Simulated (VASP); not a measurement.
# EuN: Eu into a neighbouring Eu vacancy, part 4 of 4

Aim: the barrier for one hop in EuN: Eu into a neighbouring Eu vacancy. The start is a cell from a database of measured crystal structures.

VASP 6.6.1; PBEsol, 4f electrons in the core; plane waves and PAW (Eu_2, N).

Still holding for the runs below: The data set Eu_2 holds the 4f electrons frozen in the core, so no f bands or f moments appear.

So far. Step 3 (Relax the start): The run ended after 9 ionic steps, 0.727 eV below its first step, once the forces on the free atoms met EDIFFG = -0.05. Step 4 (Relax the end): The run ended after 7 ionic steps, 0.738 eV below its first step, once the forces on the free atoms met EDIFFG = -0.05.

## 5. Nudged elastic band

Images on a straight line between the ends relax across the path, while springs keep them spaced along it.

Contents of INCAR:

```
SYSTEM = Eu7N8
PREC = Normal
ENCUT = 400
EDIFF = 1E-05
NELM = 120
ISMEAR = 1
SIGMA = 0.15
LREAL = Auto
ALGO = Fast
GGA = PS
NBANDS = 63
LWAVE = .FALSE.
LCHARG = .FALSE.
IMAGES = 3
SPRING = -5
IBRION = 1
POTIM = 0.3
NSW = 60
EDIFFG = -0.05
ISYM = 0
ISIF = 0
```

Contents of POSCAR:

```
Eu7N8
1.0
    0.0000000000      5.0083289742      5.0083289742
    5.0083289742      0.0000000000      5.0083289742
    5.0083289742      5.0083289742      0.0000000000
Eu N
7 8
Direct
    0.0000459710      0.0013033106      0.5013930538
    0.0019869563      0.4962902005      0.9989549669
    0.0007139400      0.5011240110      0.4959761200
    0.5006210215      0.0003374432      0.9968473786
    0.5034657292      0.9978922936      0.4973872327
    0.5008626184      0.5003530935      0.0009242003
    0.4951530862      0.5038062718      0.5018041842
    0.2529818813      0.2485289944      0.2488265735
    0.2733458336      0.2705030424      0.7232673001
    0.2728024365      0.7288018300      0.2726786616
    0.2695055441      0.7302636353      0.7322675544
    0.7258397909      0.2742327423      0.2762322527
    0.7236282962      0.2778191278      0.7236618025
    0.7276166650      0.7252269207      0.2687514540
    0.7529816185      0.7485242242      0.7486512325
```

Contents of KPOINTS:

```
Automatic mesh
0
Gamma
3 3 3
0 0 0
```

Contents of 00/POSCAR:

```
Eu7N8
1.0
    0.0000000000      5.0083289742      5.0083289742
    5.0083289742      0.0000000000      5.0083289742
    5.0083289742      5.0083289742      0.0000000000
Eu N
7 8
Direct
    0.0000459710      0.0013033106      0.5013930538
    0.0019869563      0.4962902005      0.9989549669
    0.0007139400      0.5011240110      0.4959761200
    0.5006210215      0.0003374432      0.9968473786
    0.5034657292      0.9978922936      0.4973872327
    0.5008626184      0.5003530935      0.0009242003
    0.4951530862      0.5038062718      0.5018041842
    0.2529818813      0.2485289944      0.2488265735
    0.2733458336      0.2705030424      0.7232673001
    0.2728024365      0.7288018300      0.2726786616
    0.2695055441      0.7302636353      0.7322675544
    0.7258397909      0.2742327423      0.2762322527
    0.7236282962      0.2778191278      0.7236618025
    0.7276166650      0.7252269207      0.2687514540
    0.7529816185      0.7485242242      0.7486512325
```

Contents of 01/POSCAR:

```
Eu7N8
1.0
    0.0000000000      5.0083289742      5.0083289742
    5.0083289742      0.0000000000      5.0083289742
    5.0083289742      5.0083289742      0.0000000000
Eu N
7 8
Direct
   -0.0002056583      0.0005694593      0.5011043322
    0.0011911187      0.4971637140      0.9997935969
    0.0003485148      0.6258300512      0.3719601817
    0.5004777340     -0.0000443299      0.9982092522
    0.5022586272      0.9984408282      0.4986453716
    0.5005236346      0.5000720088      0.0005818935
    0.4960505133      0.5027614288      0.5014261252
    0.2574537358      0.2430729194      0.2440782528
    0.2731036927      0.2594510768      0.7365007747
    0.2729708673      0.7398052920      0.2609186222
    0.2645551963      0.7350577779      0.7366132972
    0.7317815204      0.2679697728      0.2695527010
    0.7240980552      0.2647926561      0.7360596147
    0.7274068334      0.7369842954      0.2592113532
    0.7465187035      0.7541660568      0.7549410809
```

Contents of 02/POSCAR:

```
Eu7N8
1.0
    0.0000000000      5.0083289742      5.0083289742
    5.0083289742      0.0000000000      5.0083289742
    5.0083289742      5.0083289742      0.0000000000
Eu N
7 8
Direct
   -0.0004572875     -0.0001643921      0.5008156106
    0.0003952811      0.4980372276      1.0006322270
   -0.0000169104      0.7505360915      0.2479442434
    0.5003344466     -0.0004261030      0.9995711258
    0.5010515251      0.9989893628      0.4999035106
    0.5001846508      0.4997909240      0.0002395868
    0.4969479404      0.5017165858      0.5010480661
    0.2619255902      0.2376168444      0.2393299322
    0.2728615518      0.2483991113      0.7497342494
    0.2731392981      0.7508087539      0.2491585829
    0.2596048486      0.7398519206      0.7409590401
    0.7377232498      0.2617068033      0.2628731492
    0.7245678142      0.2517661844      0.7484574269
    0.7271970019      0.7487416701      0.2496712525
    0.7400557886      0.7598078894      0.7612309293
```

Contents of 03/POSCAR:

```
Eu7N8
1.0
    0.0000000000      5.0083289742      5.0083289742
    5.0083289742      0.0000000000      5.0083289742
    5.0083289742      5.0083289742      0.0000000000
Eu N
7 8
Direct
   -0.0007089168     -0.0008982434      0.5005268890
   -0.0004005564      0.4989107411      1.0014708570
   -0.0003823355      0.8752421318      0.1239283052
    0.5001911592     -0.0008078762      1.0009329993
    0.4998444230      0.9995378973      0.5011616495
    0.4998456671      0.4995098393     -0.0001027200
    0.4978453675      0.5006717428      0.5006700070
    0.2663974447      0.2321607693      0.2345816115
    0.2726194108      0.2373471458      0.7629677240
    0.2733077288      0.7618122158      0.2373985436
    0.2546545008      0.7446460632      0.7453047830
    0.7436649793      0.2554438338      0.2561935974
    0.7250375731      0.2387397127      0.7608552391
    0.7269871703      0.7604990448      0.2401311518
    0.7335928736      0.7654497219      0.7675207777
```

Contents of 04/POSCAR:

```
Eu7N8
1.0
    0.0000000000      5.0083289742      5.0083289742
    5.0083289742      0.0000000000      5.0083289742
    5.0083289742      5.0083289742      0.0000000000
Eu N
7 8
Direct
   -0.0009605461     -0.0016320947      0.5002381674
   -0.0011963940      0.4997842546      1.0023094870
   -0.0007477607      0.9999481720     -0.0000876331
    0.5000478717     -0.0011896493      1.0022948729
    0.4986373210      1.0000864319      0.5024197884
    0.4995066833      0.4992287546     -0.0004450268
    0.4987427946      0.4996268998      0.5002919480
    0.2708692992      0.2267046943      0.2298332908
    0.2723772699      0.2262951802      0.7762011986
    0.2734761596      0.7728156778      0.2256385042
    0.2497041530      0.7494402058      0.7496505258
    0.7496067088      0.2491808643      0.2495140457
    0.7255073321      0.2257132410      0.7732530513
    0.7267773388      0.7722564195      0.2305910510
    0.7271299586      0.7710915545      0.7738106261
```

The projector-augmented-wave data sets are Eu_2 and N (PBE family, release 64).

Run with:

```console
mpirun -np 3 vasp_std
```

Log:

```text
[banner, memory and clock lines left out]
running    3 mpi-ranks, on    1 nodes
 each image running on    1 cores
[...]
01/POSCAR found :  2 types and      15 ions
 [... a notice as in an earlier step ...]

 LDA part: xc-table for (Slater+PW92), standard interpolation
[...]
00/POSCAR found :  2 types and      15 ions
[...]
04/POSCAR found :  2 types and      15 ions
 POSCAR, INCAR and KPOINTS ok, starting setup
[...]
entering main loop
       N       E                     dE             d eps       ncg     rms          rms(c)
DAV:   1     0.110708651461E+04    0.11071E+04   -0.29667E+04  1932   0.119E+03
DAV:   2     0.124967052451E+03   -0.98212E+03   -0.95076E+03  2532   0.588E+02
DAV:   3    -0.663262856271E+02   -0.19129E+03   -0.18056E+03  2942   0.204E+02
DAV:   4    -0.912360379872E+02   -0.24910E+02   -0.21994E+02  2928   0.689E+01
[...]
RMM:  21    -0.849804372704E+02    0.65930E-05   -0.34839E-04  2045   0.750E-02    0.157E-01
RMM:  22    -0.849803259116E+02    0.11136E-03   -0.25265E-05  1184   0.370E-02    0.237E-02
RMM:  23    -0.849803277362E+02   -0.18245E-05   -0.11352E-05  1077   0.317E-02
   1 F= -.84980328E+02 E0= -.84985577E+02  d E =-.849803E+02
[... from here on, the cycles between the ionic steps are left out ...]
   2 F= -.85218719E+02 E0= -.85224450E+02  d E =-.238391E+00
   6 F= -.85861381E+02 E0= -.85859475E+02  d E =-.126753E+00
  11 F= -.86008626E+02 E0= -.86006277E+02  d E =-.293953E-01
  16 F= -.85605465E+02 E0= -.85607709E+02  d E =-.164670E+00
  21 F= -.85633422E+02 E0= -.85635589E+02  d E =0.172061E-01
  26 F= -.85630788E+02 E0= -.85633030E+02  d E =0.322594E-01
  31 F= -.85774972E+02 E0= -.85774850E+02  d E =-.418186E-01
  36 F= -.85750161E+02 E0= -.85750379E+02  d E =0.382325E-03
  41 F= -.85718888E+02 E0= -.85719575E+02  d E =0.168543E-01
  46 F= -.85632737E+02 E0= -.85634747E+02  d E =0.232819E-01
  51 F= -.85629004E+02 E0= -.85630766E+02  d E =-.226004E-01
  56 F= -.85627043E+02 E0= -.85628545E+02  d E =0.904730E-01
  59 F= -.85517862E+02 E0= -.85519284E+02  d E =-.636112E-02
  60 F= -.85519264E+02 E0= -.85521285E+02  d E =-.140285E-02
 BRION: g(F)=  0.489E-01 g(S)=  0.000E+00 retain N=  3 mean eig= 3.86
 eig:   5.442  5.442  0.683
```

It took 49 min on 3 MPI ranks of Intel Xeon 6975P-C (Granite Rapids), shared host; peak memory 0.84 GiB.

OUTCAR, selected parts (step 5):

```text
  tangential force (eV/A)        -0.531094
  left and right image   1.097829  1.132163 A

  tangential force (eV/A)        -0.532503
  left and right image   1.099001  1.133843 A

 k-point     1 :       0.0000    0.0000    0.0000
  band No.  band energies     occupation
    ...
     40       0.2595      2.00000
     41       0.4886      2.00000
     42       1.2005      1.89201
     43       1.3259      0.71071
     44       1.3450      0.51520
     45       1.3641      0.34275
     46       1.5363     -0.04827
     47       1.5924     -0.01869
     48       1.6236     -0.00926
     49       1.6567     -0.00390
    ...

 POSITION                                       TOTAL-FORCE (eV/Angst)
 -----------------------------------------------------------------------------------
      2.59947      7.54288      5.08596        -0.000429      0.085840      0.107633
      7.41533      4.92980      2.47403         0.011095      0.039202     -0.092367
      5.00024      1.83857      3.15657        -0.049706      0.313486     -0.350379
     10.00281      7.50838      7.52327         0.046031     -0.162629      0.109164
      7.58127      4.93698      7.48860        -0.008848     -0.090768     -0.059569
      2.42259      2.53190      5.10326         0.021427      0.108200     -0.018226
      5.02529      5.00242      4.98145        -0.024943     -0.035027     -0.016237
      2.69642      2.46664      2.55689        -0.140653     -0.078264      0.099082
      4.99022      5.21476      2.63887        -0.000025     -0.355288      0.074042
      5.02188      2.70844      5.24011        -0.000009      0.106864      0.042830
      7.34108      5.02282      4.99889         0.072504      0.192299     -0.168163
      2.71356      5.01721      5.00237        -0.069924      0.194464     -0.163367
      5.01722      7.30892      4.82096         0.007292     -0.146584      0.424687
      4.98944      4.76906      7.30118        -0.005523     -0.094751     -0.088363
      7.29976      7.47165      7.56597         0.141712     -0.077046      0.099232
 -----------------------------------------------------------------------------------
    total drift:                                0.000375      0.000184     -0.010362

  FREE ENERGIE OF THE ION-ELECTRON SYSTEM (eV)
  ---------------------------------------------------
  free  energy   TOTEN  =       -85.5192644902 eV

  energy  without entropy=      -85.5253274020  energy(sigma->0) =      -85.52128546

  tangential force (eV/A)        -0.540531
  left and right image   1.087994  1.121015 A

[... 5 parts as in an earlier step ...]

[... 10 further parts left out ...]
[key lines of the parts left out:]
E-fermi :   1.2998
```

The band used up its steps before its forces met the threshold, so no barrier is taken from it.

## 6. Results

* result: none

In words: The session ends without its result: «nudged elastic band» used up its steps.

[Lines on the potential files, build, host, timing and source positions are cut from VASP's logs without a mark.]

[Logs are printed without paths, hosts, clocks, repeated set-up lines and the standing remarks that a program may print on its own settings, such as how far it seeks lower states.]

[Hosts, paths, dates, database ids (printed as entryN), source tags and the programs' standing remarks are cut or masked in the printed files.]

[Runs that stopped without an error message from VASP are left out.]
